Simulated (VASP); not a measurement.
# BiB (Pm-3m) in VASP: single point with PBE

Aim: the single point of BiB with PBE.

Program: VASP 6.6.1. These are calculated values, not measurements. Logs are shortened: lines on timing, memory, paths and dates and some standing lists are left out, and cuts for length are marked.

### 1 The cell of the first run

The structure is cubic, space group Pm-3m (No. 221). Conventional cell: a = 3.512 Å, b = 3.512 Å, c = 3.512 Å, α = 90.00°, β = 90.00°, γ = 90.00°. B (site symmetry m-3m) is surrounded by 8 Bi at 3.04 Å. Bi (site symmetry m-3m) has 8 B at 3.04 Å as nearest neighbours.

The cell comes from a database or a generator and needn't be the stable form of this composition.

### 2 Single point, PBE (Tl replaced by B, lengths x 0.875, strained and moved within the space group)

INCAR reads:

```
ALGO     = Normal         # electronic algorithm
EDIFF    = 1E-6           # SCF threshold, eV
ENCUT    = 520            # plane-wave cutoff, eV
GGA      = PE             # functional
ISIF     = 2              # what is computed and relaxed
ISMEAR   = 0              # smearing method
LASPH    = True           # aspherical terms in the spheres
LCHARG   = False          # write CHGCAR
LREAL    = False          # projectors in reciprocal space
LWAVE    = False          # write WAVECAR
NBANDS   = 16             # bands
NELM     = 100            # most SCF steps
PREC     = Accurate       # precision mode
SIGMA    = 0.1            # smearing width, eV
```

KPOINTS reads:

```
k-points
0
Gamma
  6 6 6
```

POSCAR reads:

```
BiB
1.0
    3.5119835596      0.0000000000      0.0000000000
    0.0000000000      3.5119835596      0.0000000000
    0.0000000000      0.0000000000      3.5119835596
B Bi
1 1
Direct
    0.0000000000      0.0000000000      0.0000000000
    0.5000000000      0.5000000000      0.5000000000
```

Potentials or basis: VASP PAW PBE potentials, release 64 (B, Bi_d).

Started as:

```bash
$ cat potpaw_PBE.64/B/POTCAR potpaw_PBE.64/Bi_d/POTCAR > POTCAR
$ mpirun -np 1 vasp_std > vasp.out
```

OUTCAR:

```text
EDIFF = 1E-6
   ENCUT = 520
   GGA = PE
   ISIF = 2
   ISMEAR = 0
   LASPH = True
   LREAL = False
   NELM = 100
   PREC = Accurate

 ion  position               nearest neighbor table
   1  0.000  0.000  0.000-   2 3.04   2 3.04   2 3.04   2 3.04   2 3.04   2 3.04   2 3.04   2 3.04

   2  0.500  0.500  0.500-   1 3.04   1 3.04   1 3.04   1 3.04   1 3.04   1 3.04   1 3.04   1 3.04

  LATTYP: Found a simple cubic cell.
 ALAT       =     3.5119835596

  Lattice vectors:

 A1 = (   3.5119835596,   0.0000000000,   0.0000000000)
 A2 = (   0.0000000000,   3.5119835596,   0.0000000000)
 A3 = (   0.0000000000,   0.0000000000,   3.5119835596)

Analysis of symmetry for initial positions (statically):
=====================================================================
 Subroutine PRICEL returns:
 Original cell was already a primitive cell.

 Routine SETGRP: Setting up the symmetry group for a
 simple cubic supercell.

 Subroutine GETGRP returns: Found 48 space group operations
 (whereof 48 operations were pure point group operations)
 out of a pool of 48 trial point group operations.

The static configuration has the point symmetry O_h .

Analysis of symmetry for dynamics (positions and initial velocities):
=====================================================================
 Subroutine PRICEL returns:
 Original cell was already a primitive cell.

 Routine SETGRP: Setting up the symmetry group for a
 simple cubic supercell.

 Subroutine GETGRP returns: Found 48 space group operations
 (whereof 48 operations were pure point group operations)
 out of a pool of 48 trial point group operations.

The dynamic configuration has the point symmetry O_h .

 Subroutine INISYM returns: Found 48 space group operations
 (whereof 48 operations are pure point group operations),
 and found     1 'primitive' translations

----------------------------------------------------------------------------------------

                                     Primitive cell

  volume of cell :      43.3169

  direct lattice vectors                    reciprocal lattice vectors
     3.511983560  0.000000000  0.000000000     0.284739374  0.000000000  0.000000000
     0.000000000  3.511983560  0.000000000     0.000000000  0.284739374  0.000000000
     0.000000000  0.000000000  3.511983560     0.000000000  0.000000000  0.284739374

[... 76 lines left out ...]
   ENCUT  =  520.0 eV  38.22 Ry    6.18 a.u.   6.53  6.53  6.53*2*pi/ulx,y,z
   NELM   =    100;   NELMIN=  2; NELMDL= -5     # of ELM steps
   EDIFF  = 0.1E-05   stopping-criterion for ELM
   LREAL  =      F    real-space projection
   EDIFFG = 0.1E-04   stopping-criterion for IOM
   NSW    =      0    number of steps for IOM
   IBRION =     -1    ionic relax: 0-MD 1-quasi-New 2-CG
   NFREE  =      0    steps in history (QN), initial steepest desc. (CG)
   ISIF   =      2    stress and relaxation
   ISYM   =      2    0-nonsym 1-usesym 2-fastsym
   POTIM  = 0.5000    time-step for ionic-motion
   TEBEG  =    0.0;   TEEND  =   0.0 temperature during run
   PSTRESS=    0.0 pullay stress
   NELECT =      18.0000    total number of electrons
   NUPDOWN=      -1.0000    fix difference up-down
   EMIN   =  10.00;   EMAX   =-10.00  energy-range for DOS
   EFERMI =   0.00;   METHOD = LEGACY
   ISMEAR =     0;   SIGMA  =   0.10  broadening in eV -4-tet -1-fermi 0-gaus
   EFERMI_NEDOS =   21; number of points for ismear=-14 and -15
   IALGO  =     38    algorithm
   IMIX   =      4    mixing-type and parameters
     AMIX     =   0.40;   BMIX     =  1.00
     AMIX_MAG =   1.60;   BMIX_MAG =  1.00
  volume/ion in A,a.u.               =      21.66       146.16
  Fermi-wavevector in a.u.,A,eV,Ry     =   1.221649  2.308582 20.305700  1.492427
  Thomas-Fermi vector in A             =   2.356824
   LORBIT       =      0    0 simple, 1 ext, 2 COOP (PROOUT), +10 PAW based schemes
   GGA     = PE    functional components
   LHFCALC =     F    Hartree Fock is set to
   AEXX    =    0.0000 exact exchange contribution
   IVDW    =     0    specifies the selected vdW correction
   LEPSILON=     F    determine dielectric tensor
   LRPA    =     F    only Hartree local field effects (RPA)
 non-spin polarized calculation
 Gauss-broadening in eV      SIGMA  =   0.10
  energy-cutoff  :      520.00
  volume of cell :       43.32
 maximum number of plane-waves:      1189
 NGX is ok and might be reduce to    28
   NGX = 13   NGY = 13   NGZ = 13

 number of electron      18.0000007 magnetization

 Free energy of the ion-electron system (eV)
  ---------------------------------------------------
  ext. energy  EPLUGINS =         0.00000000
  ---------------------------------------------------
  free energy    TOTEN  =        -7.34024672 eV

  energy without entropy =       -7.33170320  energy(sigma->0) =       -7.33597496

 E-fermi :   6.1717     XC(G=0): -10.2742

 val. band max:        6.1407830978   @ k =   0.3333   0.3333   0.1667
 cond. band min:       6.2508919502   @ k =   0.1667   0.0000   0.0000
 fundamental gap:      0.1101088524
 Fermi energy:         6.1716874076

 k-point     1 :       0.0000    0.0000    0.0000
  band No.  band energies     occupation
      1     -16.6797      2.00000
      2     -16.6797      2.00000
      3     -16.5197      2.00000
      4     -16.5197      2.00000
      5     -16.5197      2.00000
      6      -6.6957      2.00000
[... 357 lines left out ...]
      3     -16.6052      2.00000
      4     -16.4673      2.00000
      5     -16.4673      2.00000
      6      -2.3516      2.00000
[... 8 lines left out ...]
     15      20.2994      0.00000
     16      20.2994      0.00000

------------------------ aborting loop because EDIFF is reached ----------------------------------------

  FORCE on cell =-STRESS in cart. coord.  units (eV):
  Direction    XX          YY          ZZ          XY          YZ          ZX
  --------------------------------------------------------------------------------------
  -------------------------------------------------------------------------------------
  Total       -1.9252366     -1.9252366     -1.9252366      0.0000000     -0.0000000      0.0000000
  in kB      -71.2093889    -71.2093889    -71.2093889      0.0000000     -0.0000000      0.0000000
  external PRESSURE =     -71.2093889 kB  Pullay stress =       0.0000000 kB

 VOLUME and BASIS-vectors are now :
 -----------------------------------------------------------------------------
  energy-cutoff  :      520.00
  volume of cell :       43.32
      direct lattice vectors                 reciprocal lattice vectors
     3.511983560  0.000000000  0.000000000     0.284739374  0.000000000  0.000000000
     0.000000000  3.511983560  0.000000000     0.000000000  0.284739374  0.000000000
     0.000000000  0.000000000  3.511983560     0.000000000  0.000000000  0.284739374

 POSITION                                       TOTAL-FORCE (eV/Angst)
 -----------------------------------------------------------------------------------
      0.00000      0.00000      0.00000         0.000000      0.000000      0.000000
      1.75599      1.75599      1.75599         0.000000      0.000000      0.000000
 -----------------------------------------------------------------------------------
    total drift:                                0.000000      0.000000      0.000000

  FREE ENERGIE OF THE ION-ELECTRON SYSTEM (eV)
  ---------------------------------------------------
  free  energy   TOTEN  =        -7.3402467188 eV

  energy  without entropy=       -7.3317032018  energy(sigma->0) =       -7.33597496
```

OSZICAR:

```text
N       E                     dE             d eps       ncg     rms          rms(c)
DAV:   1     0.125101706834E+03    0.12510E+03   -0.96694E+03   640   0.133E+03
DAV:   2     0.867603800614E-01   -0.12501E+03   -0.12138E+03   696   0.327E+02
DAV:   3    -0.733593689114E+01   -0.74227E+01   -0.73465E+01   808   0.768E+01
DAV:   4    -0.750688764501E+01   -0.17095E+00   -0.17092E+00   816   0.128E+01
DAV:   5    -0.751197506485E+01   -0.50874E-02   -0.50873E-02   896   0.189E+00    0.170E+00
DAV:   6    -0.734044624794E+01    0.17153E+00   -0.42079E-01   792   0.436E+00    0.567E-01
DAV:   7    -0.734096207947E+01   -0.51583E-03   -0.47584E-02   776   0.109E+00    0.333E-01
DAV:   8    -0.734035592592E+01    0.60615E-03   -0.32995E-03   744   0.576E-01    0.500E-02
DAV:   9    -0.734023908987E+01    0.11684E-03   -0.43643E-04   896   0.156E-01    0.204E-02
DAV:  10    -0.734024751247E+01   -0.84226E-05   -0.49369E-05   792   0.416E-02    0.572E-03
DAV:  11    -0.734024671876E+01    0.79371E-06   -0.46620E-06   816   0.191E-02
   1 F= -.73402467E+01 E0= -.73359750E+01  d E =-.854352E-02
```

stdout:

```text
POSCAR found type information on POSCAR B Bi
 POSCAR found :  2 types and       2 ions
 scaLAPACK will be used
 LDA part: xc-table for (Slater+PW92), standard interpolation
 POSCAR, INCAR and KPOINTS ok, starting setup
 FFT: planning ... GRIDC
 FFT: planning ... GRID_SOFT
 FFT: planning ... GRID
 WAVECAR not read
 entering main loop
```

Run time: 12 s. Hardware: 1 thread of AMD EPYC 7R43 (Zen 3), shared host; peak memory 0.12 GiB.

What came out:

| Quantity | Value |
| --- | --- |
| Free energy | -7.3402 eV |
| Pressure | -7.1 GPa |
| Band gap on the k mesh | none (metal or under the smearing width) |

Levels at points of the mesh, in eV from the Fermi level:
```
           k point  band 6  band 7  band 8  band 9  band 10  band 11  band 12  band 13
(0.00, 0.00, 0.00)  -12.87   -2.99   -0.26   -0.26    -0.26     5.86     5.86     6.80
(0.50, 0.00, 0.00)  -11.19   -7.43    1.64    1.90     2.16     2.16     3.15     3.15
(0.50, 0.50, 0.00)   -9.76   -4.85   -4.33   -4.33     2.55     4.69     5.03     5.03
(0.50, 0.50, 0.50)   -8.52   -3.84   -1.65   -1.65    -1.65    -0.59    -0.59    -0.59
```

Caveat: spin-orbit coupling is left out, which moves the levels of the heavy elements.
